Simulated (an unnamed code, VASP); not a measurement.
## Cross-check of LuBrO between VASP and the unnamed code

Wanted: the spread between two codes on one cell, functional and k mesh. The structure shown is the start of the unnamed-code relaxation below; VASP solves that cell, so the two are compared at the walk's first step.

Method: plane waves, with VASP 6.6.1 beside it; PBEsol with D3(BJ), in the unnamed code.

**1. The starting structure**

The cell holds 12 atoms: 4 Br, 4 Lu and 4 O. Cell: a = 3.765 Å, b = 3.765 Å, c = 54.900 Å, α = 90.0°, β = 90.0°, γ = 90.0°. It derives from LuBrO. Vacuum lies along c.

Structure file:

```cif
data_structure
_symmetry_space_group_name_H-M 'P 1'
_symmetry_Int_Tables_number 1
_cell_length_a 3.7646
_cell_length_b 3.7646
_cell_length_c 54.9000
_cell_angle_alpha 90.000
_cell_angle_beta 90.000
_cell_angle_gamma 90.000
_cell_volume 778.05
loop_
_atom_site_label
_atom_site_type_symbol
_atom_site_fract_x
_atom_site_fract_y
_atom_site_fract_z
_atom_site_occupancy
Br1 Br 0.50000 0.00000 0.37397 1
Br2 Br 0.00000 0.50000 0.47386 1
Br3 Br 0.50000 0.00000 0.52614 1
Br4 Br 0.00000 0.50000 0.62603 1
Lu5 Lu 0.00000 0.50000 0.40371 1
Lu6 Lu 0.50000 0.00000 0.44412 1
Lu7 Lu 0.00000 0.50000 0.55588 1
Lu8 Lu 0.50000 0.00000 0.59629 1
O9 O 0.50000 0.50000 0.42392 1
O10 O 0.00000 0.00000 0.42392 1
O11 O 0.50000 0.50000 0.57608 1
O12 O 0.00000 0.00000 0.57608 1
```

**2. The unnamed code: relaxation, PBEsol with D3(BJ)**

The unnamed code runs on its PAW soft_1 files.

The two programs are compared at the cell with which this relaxation starts, whose forces are those of its first step.

input.yaml reads:

```yaml
crystal:
  lattice:
    - [3.7646, 0.0, 0.0]
    - [0.0, 3.7646, 0.0]
    - [0.0, 0.0, 54.9]
  atoms:
    - { symbol: Br, position: [0.5, 0.0, 0.3739748162] }
    - { symbol: Lu, position: [0.0, 0.5, 0.4037144443] }
    - { symbol: O, position: [0.5, 0.5, 0.4239162079] }
    - { symbol: O, position: [0.0, 0.0, 0.4239162079] }
    - { symbol: Lu, position: [0.5, 0.0, 0.4441179794] }
    - { symbol: Br, position: [0.0, 0.5, 0.4738576075] }
    - { symbol: Br, position: [0.5, 0.0, 0.5261423925] }
    - { symbol: Lu, position: [0.0, 0.5, 0.5558820206] }
    - { symbol: O, position: [0.5, 0.5, 0.5760837921] }
    - { symbol: O, position: [0.0, 0.0, 0.5760837921] }
    - { symbol: Lu, position: [0.5, 0.0, 0.5962855557] }
    - { symbol: Br, position: [0.0, 0.5, 0.6260251838] }
  periodic: [true, true, false]
kpoints:
  mp_grid: { grid: [6, 6, 1] }
hamiltonian:
  xc: pbesol
  dispersion: d3bj
  pseudopotentials: { kind: paw, paw: { folder: soft_1 }, xc_functional: pbe }
scf:
  occupations: { method: fermi_dirac, width: 0.02 }
relax:
  f_tol: 0.01
  max_steps: 100
  cell: {}
```

On the command line:

```sh
> dft run input.yaml --threads 3 --pin off --max-ram 92160MiB --backend cuda --events-out ev --progress --plain --runs-dir out --devices 1 --max-vram 13GiB
```

Numbers of over 12 decimals in the logs are rounded to 6 here.

The program printed:

```text
GPUs: using 1 of 1 available (devices: 1).
Engine: dft, x86_64-unknown-linux-gnu
Pseudopotentials: kind: paw
Pseudopotential: Br, paw, valence charge 7, recommended cutoff 420 eV (normal), soft_1/Br.paw
Pseudopotential: Lu, paw, valence charge 25, recommended cutoff 420 eV (normal), soft_1/Lu.paw
Pseudopotential: O, paw, valence charge 6, recommended cutoff 420 eV (normal), soft_1/O.paw
Functional definition: PBEsol
  exchange = pbesol_x
  correlation = pbesol_c
device memory: the entry about to start is reckoned to put 6.1 GiB on a device that reports 29.4 GiB free (of which the cap on the GPU budget leaves the run 13.0 GiB)
GPU FFT provider: cuFFT
GPU libraries: cuBLAS 13.8.2, cuFFT 12.4.0, cuSOLVER 12.3.4
Crystal: 12 atoms, lattice volume = 778.055 Å³
Basis set: ecut = 420 eV, 15127 PW (Γ), exchange–correlation on 54×54×750 points (8 copies of the dense FFT grid, shifted against one another)
Bands: 92, of which v1, the nominal top of the filled ones, is band 76 counted from 1 (75 counted from 0)
Symmetry: 16 space group operations
Space group: P4/nmm (ITA 129), of the structure as read, at distance tolerance 9.2e-5 Å
k-points: 10 of 36
Non-local potential: Br, projectors of the file, l = 0: 2, l = 1: 2, l = 2: 2
Non-local potential: Lu, projectors of the file, l = 0: 3, l = 1: 2, l = 2: 2, l = 3: 3
Non-local potential: O, projectors of the file, l = 0: 2, l = 1: 2, l = 2: 1
PAW form: soft (Blöchl's): semilocal exchange-correlation on the pseudo side does not see the compensation charge
PAW frozen core: Br, regenerated for the run's functional, and the local potential with it (the file was generated under x = pbe(κ = 0.804, μ = 0.219515), c = pbe(β = 0.066725))
PAW frozen core: Lu, regenerated for the run's functional, and the local potential with it (the file was generated under x = pbe(κ = 0.804, μ = 0.219515), c = pbe(β = 0.066725))
PAW frozen core: O, regenerated for the run's functional, and the local potential with it (the file was generated under x = pbe(κ = 0.804, μ = 0.219515), c = pbe(β = 0.066725))
PAW one-centre angular grid: Br, 110 points (default); XC on 64 Gauss nodes
PAW one-centre angular grid: Lu, 590 points (default); XC on 64 Gauss nodes
PAW one-centre angular grid: O, 110 points (default); XC on 64 Gauss nodes
Initial density: superposition of atomic densities (neutral atoms: chi_scale 0, normalization atom)
Initial wavefunctions: pseudopotential atomic-orbital guess
GPU buffer pool allocated for 273375 grid points (all kernels)
GPU transforms: local potential and band sums: pruned to the plane-wave sphere, on 25×25×375
Functional: x = pbesol(κ = 0.804, μ = 0.123457), c = pbesol(β = 0.046)
SCF iter   1: F=—  HF=-71674.735975 eV  |F-HF|=—  |Δ(HF+E_count)|=         —  Δρ=6.05e-2  dr2=3.77e1  ethr=3.10e-3  ⟨swp⟩=10.7  Hψ=5349  notcnv=0  defer=1
preconditioner: auto → Resta (q_TF=auto, 2.078 Å⁻¹)  ε∞=2.3  [insulator: Δε(μ)=4.366 eV  Ē_g=14.129 eV  σ=0.020 eV  W_gap=1.00  n_scr=120 (ndim 8)  ℏωp=16.0 eV  f_vac=0.691  D(μ)=0.00/eV (n_scr^D=0)  ε∞_Penn≈2.3  vacuum switching on, ρ_ref=1.4e-2 e/Å³]
SCF iter   2: F=—  HF=-71665.846797 eV  |F-HF|=—  |Δ(HF+E_count)|=    8.89e0  Δρ=3.56e-2  dr2=5.16e0  ethr=3.10e-3  ⟨swp⟩=6.4  Hψ=2761  notcnv=0  defer=118
SCF iter   3: F=—  HF=-71664.771194 eV  |F-HF|=—  |Δ(HF+E_count)|=    1.08e0  Δρ=1.00e-2  dr2=6.99e-1  ethr=3.10e-3  ⟨swp⟩=4.6  Hψ=1894  notcnv=0  defer=114
SCF iter   4: F=—  HF=-71664.718464 eV  |F-HF|=—  |Δ(HF+E_count)|=   5.27e-2  Δρ=5.25e-3  dr2=1.67e-1  ethr=4.60e-4  ⟨swp⟩=5.0  Hψ=2497  notcnv=0  defer=114
SCF iter   5: F=—  HF=-71664.616870 eV  |F-HF|=—  |Δ(HF+E_count)|=   1.02e-1  Δρ=1.92e-3  dr2=3.35e-2  ethr=1.10e-4  ⟨swp⟩=4.3  Hψ=2322  notcnv=0  defer=114
SCF iter   6: F=—  HF=-71664.609060 eV  |F-HF|=—  |Δ(HF+E_count)|=   7.81e-3  Δρ=8.06e-4  dr2=5.95e-3  ethr=2.20e-5  ⟨swp⟩=4.8  Hψ=2232  notcnv=0  defer=114
SCF iter   7: F=—  HF=-71664.608336 eV  |F-HF|=—  |Δ(HF+E_count)|=   7.24e-4  Δρ=1.76e-4  dr2=2.90e-4  ethr=3.91e-6  ⟨swp⟩=2.4  Hψ=1474  notcnv=0  defer=114
SCF iter   8: F=—  HF=-71664.608428 eV  |F-HF|=—  |Δ(HF+E_count)|=   9.15e-5  Δρ=4.65e-5  dr2=1.62e-5  ethr=1.91e-7  ⟨swp⟩=3.2  Hψ=2031  notcnv=0  defer=114
SCF iter   9: F=—  HF=-71664.607757 eV  |F-HF|=—  |Δ(HF+E_count)|=   6.71e-4  Δρ=1.86e-5  dr2=3.04e-6  ethr=1.06e-8  ⟨swp⟩=3.0  Hψ=2175  notcnv=0  defer=114
SCF iter  10: F=—  HF=-71664.607757 eV  |F-HF|=—  |Δ(HF+E_count)|=   4.36e-7  Δρ=8.55e-6  dr2=5.15e-7  ethr=2.00e-9  ⟨swp⟩=3.3  Hψ=2142  notcnv=0  defer=114
SCF iter  11: F=-71664.607756 eV  HF=-71664.607756 eV  |F-HF|=1.06e-8  |Δ(HF+E_count)|=   2.23e-7  Δρ=2.00e-6  dr2=3.08e-8  ethr=6.58e-11  ⟨swp⟩=8.0  Hψ=5610  notcnv=0
SCF 1 converged in 11 iterations: F = -71664.607756 eV  dr2 = 3.08e-8
  greatest PAW one-centre occupation: 0.998 electrons in one spin orbital (limit 2), on the Lu atom at site 7 (counted from 0), in its partial waves of l = 0
[...]
SCF iter   5: F=—  HF=-71664.752919 eV  |F-HF|=—  |Δ(HF+E_count)|=  2.91e-11  Δρ=2.07e-7  dr2=1.53e-10  ethr=1.00e-12  ⟨swp⟩=3.2  Hψ=2232  notcnv=0
SCF iter   6: F=—  HF=-71664.752919 eV  |F-HF|=—  |Δ(HF+E_count)|=  2.04e-10  Δρ=9.57e-8  dr2=4.16e-11  ethr=1.00e-12  ⟨swp⟩=3.0  Hψ=2068  notcnv=0
SCF iter   7: F=-71664.752919 eV  HF=-71664.752919 eV  |F-HF|=4.66e-10  |Δ(HF+E_count)|=  2.91e-11  Δρ=3.87e-8  dr2=7.01e-12  ethr=1.00e-12  ⟨swp⟩=13.2  Hψ=7454  notcnv=0
SCF 9 converged in 7 iterations: F = -71664.752919 eV  dr2 = 7.01e-12
relax step   9: F+E_penalty+E_count = -71664.75291898 eV  Δ(F+E_penalty+E_count) = +3.161e-4 eV  max|allowed force component| = 2.655e-4 eV/Å  Δτ_max = 0.0000 Å  P = +0.007 N/m  Ω = 752.506 Å³  fix = [c, alpha, beta]  reactions: c +0.000 N/m  stress off target by 7.31e-3 N/m on what of the cell is left free  SCF on the basis re-selected at this cell (its energy is not comparable with the rows above)  (7 SCF iters)
basis re-selected at this cell: Δ(F+E_penalty+E_count) = +3.161e-4 eV, ΔP = -0.002 N/m vs the last step (what re-selecting the basis moved, of the pressure what is left beyond the Pulay correction that the steps carried, after the strain that the cell walked since its last selection, with what the two solves' SCF thresholds leave and, on support functions, any second-order correction that the steps lacked; it is no m [...]
SCF converged after 7 iterations
Free energy (F): -71664.752919 eV
Harris-Foulkes:  -71664.752919 eV  (|F-HF|=4.66e-10)
Internal energy: -71664.752919 eV  (E = F + TS)
E sigma→0 (E₀):  -71664.752919 eV
Fermi energy:    -4.960789 eV
--- Per-component energies (eV) ---
  E_band       = -2546.012411
  E_kinetic    = 2892.835027
  E_local      = -1384138.926729  (includes V_loc(G=0)·N_el)
  E_nonlocal   = 3163.091344
  E_hartree    = 688226.186373
  E_xc         = -1898.125094
  E_vxc        = -1821.402041  (∫ρ·V_xc dr)
  E_paw        = -38907.226742  (= ΣΔE_a)
  E_vpaw       = 906.014185  (= ΣTr[D̂ρ^β])
  E_aug_tail   = 0.003085  (compensation charges beyond the density's cutoff)
  E_ewald      = 658994.798842
  E_disp       = -2.666799  (pairwise vdW)
  E_core_change = 5.277774  (= ΣΔE_core)
  E_smearing   = -0.000000  (= −TS)
  E_closure    = -0.000000  (closes the sum)
  Σ components = -71664.752919   (vs F -71664.752919, Δ=0.00e0)
--- Forces (eV/Å), atoms counted from 1 ---
  atom   1  Br     0.00000000     0.00000000    -0.00007002
  atom   2  Lu     0.00000000     0.00000000    -0.00021979
  atom   3  O     -0.00000000     0.00000000    -0.00012958
  atom   4  O      0.00000000     0.00000000    -0.00012958
  atom   5  Lu     0.00000000     0.00000000     0.00009838
  atom   6  Br     0.00000000     0.00000000     0.00026551
  atom   7  Br     0.00000000     0.00000000    -0.00026551
  atom   8  Lu     0.00000000     0.00000000    -0.00009838
  atom   9  O      0.00000000     0.00000000     0.00012958
  atom  10  O     -0.00000000     0.00000000     0.00012958
  atom  11  Lu     0.00000000     0.00000000     0.00021979
  atom  12  Br     0.00000000     0.00000000     0.00007002
  max |Σ_I F_I| component: 2.71e-20 eV/Å
--- 2D stress c σ (N/m, compression-positive) ---
        0.007309       0.000000       0.000000
        0.000000       0.007309       0.000000
        0.000000       0.000000       0.000000
  P = ½ c Tr σ = 0.0073 N/m
--- Band table (eV; the first three rows and the last of 10) ---
  k-point 0: bands = [... 72 lower, -7.1586, -7.1586, -7.0445, -7.0445, -2.8950, -2.6660, -2.5262, -2.3931, ... 12 higher]
  k-point 1: bands = [... 72 lower, -7.3972, -7.2477, -7.1213, -7.0936, -2.2596, -2.0096, -1.8139, -1.7893, ... 12 higher]
  k-point 2: bands = [... 72 lower, -7.5021, -7.4797, -7.3068, -7.2397, -1.4859, -1.3826, -1.3470, -1.3440, ... 12 higher]
  k-point 9: bands = [... 72 lower, -7.5228, -7.5228, -7.5225, -7.5225, -2.1860, -2.1860, -2.1412, -2.1412, ... 12 higher]
  ° read free of the cell's end (the report's vacuum.weakly_bound_levels)
  °? not known for the slab's own: over its row's bound_up_to_ev there, or no deeper under its free states than its continued_xc_part_ev in size
--- Relaxed structure (7 steps of the walk, 7 accepted, 2 SCFs on fresh bases) ---
  F+E_penalty+E_count = -71664.75291898 eV   max|allowed force component| = 2.655e-4 eV/Å   (the final SCF, on the basis selected at the relaxed cell)
  cell:  # Å, volume = 752.5058 Å³
    - [3.702276, 0, 0.0]
    - [0, 3.702276, 0.0]
    - [0.0, 0.0, 54.9]
  atoms:
    - { symbol: Br, position: [0.500000, 0, 0.377956] }
    - { symbol: Lu, position: [0, 0.500000, 0.407638] }
    - { symbol: O, position: [0.500000, 0.500000, 0.427900] }
    - { symbol: O, position: [0, 0, 0.427900] }
    - { symbol: Lu, position: [0.500000, 0, 0.448202] }
    - { symbol: Br, position: [0, 0.500000, 0.477111] }
    - { symbol: Br, position: [0.500000, 0, 0.522889] }
    - { symbol: Lu, position: [0, 0.500000, 0.551798] }
    - { symbol: O, position: [0.500000, 0.500000, 0.572100] }
    - { symbol: O, position: [0, 0, 0.572100] }
    - { symbol: Lu, position: [0.500000, 0, 0.592362] }
    - { symbol: Br, position: [0, 0.500000, 0.622044] }
```

The job ended after 57 s (1 × NVIDIA H100 80GB HBM3 (shared by up to 6 runs) with 3 threads of AMD EPYC 7R13 (Zen 3), shared host; peak memory 1.1 GiB).

In the SCF lines HF is the Harris–Foulkes energy and dr2 the Hartree energy of the density residual, in eV; the loop may stop once dr2 is under the threshold and the program's other checks hold. Hψ counts applications of the Hamiltonian.

[end of part 1 of 2]

[Lines on the potential files, build, host, timing and source positions are cut from VASP's logs without a mark.]

[Logs are printed without paths, hosts, clocks, repeated set-up lines and the standing remarks that a program may print on its own settings, such as how far it seeks lower states.]

[Hosts, paths, dates, database ids (printed as entryN), source tags and the programs' standing remarks are cut or masked in the printed files.]

[VASP runs that did not converge can be left out without a line of their own.]
